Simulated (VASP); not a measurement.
# CdSe (Cadmoselite): time-dependent DFT spectra, part 2 of 2

Wanted: excitation energies of CdSe (Cadmoselite) from time-dependent DFT. No run with exact exchange ended well, so the account stays semilocal. The cell is of the wurtzite type, one of the forms listed for this formula. The start is a cell from a database of measured crystal structures.

VASP 6.6.1, plane waves and PAW; the level of theory is named at each step.

So far. Step 2 (Relaxation): At LDA, with these data sets, the largest force is down to 0.0084 eV/Å.

The database entry behind the starting cell differs from later determinations by our own check (inner coordinate of an old entry), so it need not match the best structure at ambient conditions.

## 4. Empty bands

Level of this step: LDA; plane waves and PAW (Cd, Se) (VASP).

ALGO = Exact diagonalises the converged Hamiltonian in one step, and LOPTICS writes the k-derivatives of the orbitals (WAVEDER), which give the transition dipoles.

File INCAR:

```
SYSTEM = CdSe
PREC = Accurate
ENCUT = 300
ISMEAR = 0
SIGMA = 0.01
LREAL = .FALSE.
GGA = CA
NBANDS = 36
ALGO = Exact
NELM = 1
LWAVE = .TRUE.
LCHARG = .FALSE.
LOPTICS = .TRUE.
NEDOS = 1000
CSHIFT = 0.1
```

File POSCAR:

```
CdSe
1.0
    4.3000000000      0.0000000000      0.0000000000
   -2.1500000000      3.7239092363      0.0000000000
    0.0000000000      0.0000000000      7.0200000000
Cd Se
2 2
Direct
    0.6666666667      0.3333333333      0.5048206206
    0.3333333333      0.6666666667      0.0048206206
    0.6666666667      0.3333333333      0.8801793794
    0.3333333333      0.6666666667      0.3801793794
```

File KPOINTS:

```
Automatic mesh
0
Gamma
3 3 2
0 0 0
```

PAW data sets: Cd and Se (PBE family, release 64).

Started as:

```console
> mpirun -np 4 vasp_std
```

Log:

```text
[banner, memory and clock lines left out]
running    4 mpi-ranks, on    1 nodes
 distrk:  each k-point on    4 cores,    1 groups
 distr:  one band on    1 cores,    4 groups

 POSCAR found type information on POSCAR CdSe
 POSCAR found :  2 types and       4 ions
 [... a notice as in an earlier step ...]

 LDA part: xc-table for (Slater(with rela. corr.)+CA(PZ))
 , standard interpolation
 found WAVECAR, reading the header
  number of bands has changed, file:    24 present:    36
  trying to continue reading WAVECAR, but it might fail
 POSCAR, INCAR and KPOINTS ok, starting setup
 FFT: planning ... GRIDC
 FFT: planning ... GRID_SOFT
 FFT: planning ... GRID
 reading WAVECAR
 random initialization beyond band           24
 the WAVECAR file was read successfully
 initial charge from wavefunction
 entering main loop
       N       E                     dE             d eps       ncg     rms          rms(c)
DIA:   1    -0.133532220844E+02   -0.13353E+02    0.00000E+00     0   0.000E+00
   1 F= -.13353222E+02 E0= -.13353222E+02  d E =-.171756E-24
 writing wavefunctions
 optical routines
 imaginary and real dielectric function
 recalculating local potential from charge density
 direction            1
 direction            2
 direction            3
```

Elapsed: 18 s, on 4 MPI ranks of AMD EPYC 7R43, shared host; peak memory 0.59 GiB; 70 s of CPU time.

From OUTCAR (step 4):

```text
 Found      6 irreducible k-points:

   k-points           NKPTS =      6   k-points in BZ     NKDIM =      6   number of bands    NBANDS=     36

   NELECT =      36.0000    total number of electrons

 E-fermi :   0.7882

 k-point     1 :       0.0000    0.0000    0.0000
  band No.  band energies     occupation
    ...
     14      -0.0728      2.00000
     15      -0.0728      2.00000
     16       0.6506      2.00000
     17       0.7178      2.00000
     18       0.7178      2.00000
     19       1.0915      0.00000
     20       2.6692      0.00000
     21       6.3752      0.00000
     22       6.3752      0.00000
     23       6.6550      0.00000
    ...

 k-point     2 :       0.3333   -0.0000    0.0000
  band No.  band energies     occupation
    ...
     14      -2.4557      2.00000
     15      -2.0283      2.00000
     16      -0.9552      2.00000
     17      -0.1867      2.00000
     18       0.1238      2.00000
     19       3.4955      0.00000
     20       3.9369      0.00000
     21       5.5613      0.00000
     22       6.3436      0.00000
     23       7.0282      0.00000
    ...

  Total       -0.4664180     -0.4664180     -1.2101978      0.0000000      0.0000000      0.0000000
  in kB       -6.6478498     -6.6478498    -17.2489355      0.0000000      0.0000000      0.0000000
  external PRESSURE =     -10.1815450 kB  Pullay stress =       0.0000000 kB

 POSITION                                       TOTAL-FORCE (eV/Angst)
 -----------------------------------------------------------------------------------
      2.15000      1.24130      3.54384        -0.000000     -0.000000      0.047565
     -0.00000      2.48261      0.03384        -0.000000     -0.000000      0.047565
      2.15000      1.24130      6.17886         0.000000      0.000000     -0.047565
     -0.00000      2.48261      2.66886        -0.000000     -0.000000     -0.047565
 -----------------------------------------------------------------------------------
    total drift:                               -0.000000     -0.000001     -0.003171

  FREE ENERGIE OF THE ION-ELECTRON SYSTEM (eV)
  ---------------------------------------------------
  free  energy   TOTEN  =       -13.3532220844 eV

  energy  without entropy=      -13.3532220844  energy(sigma->0) =      -13.35322208

 plasma frequency squared (from intraband transitions) (eV^2)
  --------------------------------------------------------------------------------------
       0.000       0.000      -0.000
       0.000       0.000      -0.000
       0.000      -0.000       0.000

[... 8 parts as in an earlier step ...]

[... 5 further parts left out ...]
```

WAVECAR now holds 36 bands for 36 electrons. Its independent-particle dielectric tensor has xx, yy, zz = 238.3, 238.3, 165.3 on this mesh, which isn't tested for convergence in mesh or bands and lacks local fields. A value this large is set by the few k points at the smallest gap, and it enters the screening of any GW step.

## 5. Casida equation on LDA

This step: time-dependent LDA, Casida form; plane waves and PAW (Cd, Se) (VASP 6.6.1).

The Casida equation, in the Tamm-Dancoff approximation (ANTIRES = 0), couples the pairs by a local exchange-correlation kernel; a semilocal kernel is short-ranged. On this coarse mesh the spectra break into peaks of single stars of k points, and those at the smallest gap weigh too much.

File INCAR:

```
SYSTEM = CdSe
PREC = Accurate
ENCUT = 300
ISMEAR = 0
SIGMA = 0.01
LREAL = .FALSE.
GGA = CA
NBANDS = 36
ALGO = TDHF
NBANDSO = 5
NBANDSV = 4
OMEGAMAX = 25
NEDOS = 1000
CSHIFT = 0.1
PRECFOCK = Fast
LWAVE = .FALSE.
LCHARG = .FALSE.
ANTIRES = 0
LFXC = .TRUE.
LADDER = .FALSE.
```

POSCAR is that of step 4.

KPOINTS is that of step 4.

Started as:

```console
> mpirun -np 4 vasp_std
```

Log:

```text
[banner, memory and clock lines left out]
running    4 mpi-ranks, on    1 nodes
 distrk:  each k-point on    4 cores,    1 groups
 distr:  one band on    1 cores,    4 groups

 POSCAR found type information on POSCAR CdSe
 POSCAR found :  2 types and       4 ions
|                                                                             |
|               ----> ADVICE to this user running VASP <----                  |
|                                                                             |
|     You enforced a specific xc type in the INCAR file but a different       |
|     [... a line on the potential file left out ...]
|     I HOPE YOU KNOW WHAT YOU ARE DOING!                                     |
|                                                                             |

|                                                                             |
|           W    W    AA    RRRRR   N    N  II  N    N   GGGG   !!!           |
|           W    W   A  A   R    R  NN   N  II  NN   N  G    G  !!!           |
|           W    W  A    A  R    R  N N  N  II  N N  N  G       !!!           |
|           W WW W  AAAAAA  RRRRR   N  N N  II  N  N N  G  GGG   !            |
|           WW  WW  A    A  R   R   N   NN  II  N   NN  G    G                |
|           W    W  A    A  R    R  N    N  II  N    N   GGGG   !!!           |
|                                                                             |
|     The default for ENCUTGWSOFT is different in this version of VASP.       |
|     please manually set ENCUTGWSOFT =200 in the INCAR file.                 |
|                                                                             |

 LDA part: xc-table for (Slater(with rela. corr.)+CA(PZ))
 , standard interpolation
 found WAVECAR, reading the header
 POSCAR, INCAR and KPOINTS ok, starting setup
 FFT: planning ... GRIDC
 FFT: planning ... GRID_SOFT
 FFT: planning ... GRID
 reading WAVECAR
 the WAVECAR file was read successfully
 initial charge from wavefunction
 available memory per node:    186.59 GB, setting MAXMEM to    191067

 The Fermi energy was updated, please check that it is located mid-gap
 values below the HOMO (VB) or above the LUMO (CB) will cause erroneous energies
 E-fermi :   0.9047

 the WAVEDER file was read successfully
 responsefunction array rank=     756
 LDA part: xc-table for (Slater(with rela. corr.)+CA(PZ))
 , standard interpolation

 min. memory requirement per mpi rank     46.0 MB, per node    183.9 MB

 Doing            0  frequencies on each core in blocks of            0
 parallelization over k-points
 Using distributed matrix
 Using distributed eigensolver
 allocating two-electron 4 orbital integral table    5    4    5    4
 BSE setting up matrix
 available memory per node:    186.58 GB, setting MAXMEM to    191054
 Calculate matrix elements of the BSE Hamiltonian:
 Workload is divided into blocks of two-electron 4 orbital integrals computed in
  parallel.
 Each block/integral has dimensions  of (   5,   4,   5,   4) orbitals
 Total number of blocks/integrals:                  171
 Number of spins:                                     1
 Number of kpoints:                                  18
 Spin channel:                                        1
  Number of blocks of unoccupied bands:               1
  Number of blocks of occupied bands:                 1
 Number of rows/columns of blocks:                   18

                                                        Time (sec)
               Integrals                 Ranks       Real         CPU
  [         1 -         72/       171]     4         0.33        0.00
  [        73 -        144/       171]     4         0.67        0.00
  [       145 -        171/       171]     4         0.84        0.00

 BSE redistributing all elements
 BSE diagonalizing matrix PDSYEVX_ZHEEVX_DESC
 BSE calculating oscillator strength
```

The job ended after 2.6 s (4 MPI ranks; peak memory 0.35 GiB; 7.7 s of CPU time).

From OUTCAR (step 5):

```text
   k-points           NKPTS =      6   k-points in BZ     NKDIM =     18   number of bands    NBANDS=     36

   NELECT =      36.0000    total number of electrons

 E-fermi :   0.9047

[... 8 parts as in an earlier step ...]

[... 1 further part left out ...]
```

Numbers from this step:

* lowest excitation: 0.3867 eV

The imaginary dielectric function has structure finer than the step of the table below, so its rows give means over 1 eV, whole bins alone (the curve runs from 0 to 25 eV). Peaks (eV: height): xx 0.4: 445; zz 0.4: 338.

From 5 filled and 4 empty bands alone, without any pair above OMEGAMAX = 25 eV, so strength is missing wherever others contribute; lines are broadened by CSHIFT, which also makes the tail under the first line. The imaginary dielectric function by photon energy; means over each step:

```tsv
photon energy (eV)	xx	zz
1	27.2	37.7
2	3.74	1.20
3	12.5	1.02
4	11.0	7.39
5	7.85	8.44
6	7.17	5.46
7	3.38	4.00
8	1.09	1.80
9	0.272	0.472
10	0.122	0.0889
11	0.0577	0.0391
12	0.0291	0.0252
```

The lowest excitation lies at 0.387 eV, +13 meV against the direct gap of these orbitals. Peak heights aren't converged with the mesh, least of all at the onset.

## 6. What came out

- Casida equation on LDA: lowest vertical excitation 0.387 eV; direct gap 0.374 eV

The LDA kernel binds nothing: its lowest excitation, 0.387 eV, sits at the direct gap of 0.374 eV. The orbitals give an independent-particle dielectric component as large as 238 on this mesh, where the few k points at the small direct gap weigh too much; the screening isn't converged. Only the bands set by NBANDSO and NBANDSV form pairs, and any pair above OMEGAMAX = 25 eV is dropped, so the spectrum is that of this window; the window can cut degenerate bands, and the ratio of directions in the curves is that of the window, not of the crystal. Spin-orbit coupling is left out; with Cd and Se in the cell it can split or shift band edges, by an amount that depends on which atoms form them and isn't tested here. Not tabulated here, as repeats of values shown or as unfit to read for their mesh, reference level or band range: gaps (relaxation); eps2 curves (empty bands); eps1 curves and static values (Casida equation, empty bands); line lists of runs without attraction (Casida equation).

[Lines on the potential files, build, host, timing and source positions are cut from VASP's logs without a mark.]

[Logs are printed without paths, hosts, clocks, repeated set-up lines and the standing remarks that a program may print on its own settings, such as how far it seeks lower states.]

[Hosts, paths, dates, database ids (printed as entryN), source tags and the programs' standing remarks are cut or masked in the printed files.]

[Pressures printed for these runs are not shown converged in the cutoff: they can be off by several GPa and have the wrong sign.]

[In band tables of VASP the shares of atoms and orbitals are scaled to a sum of 1 inside the atoms' spheres.]
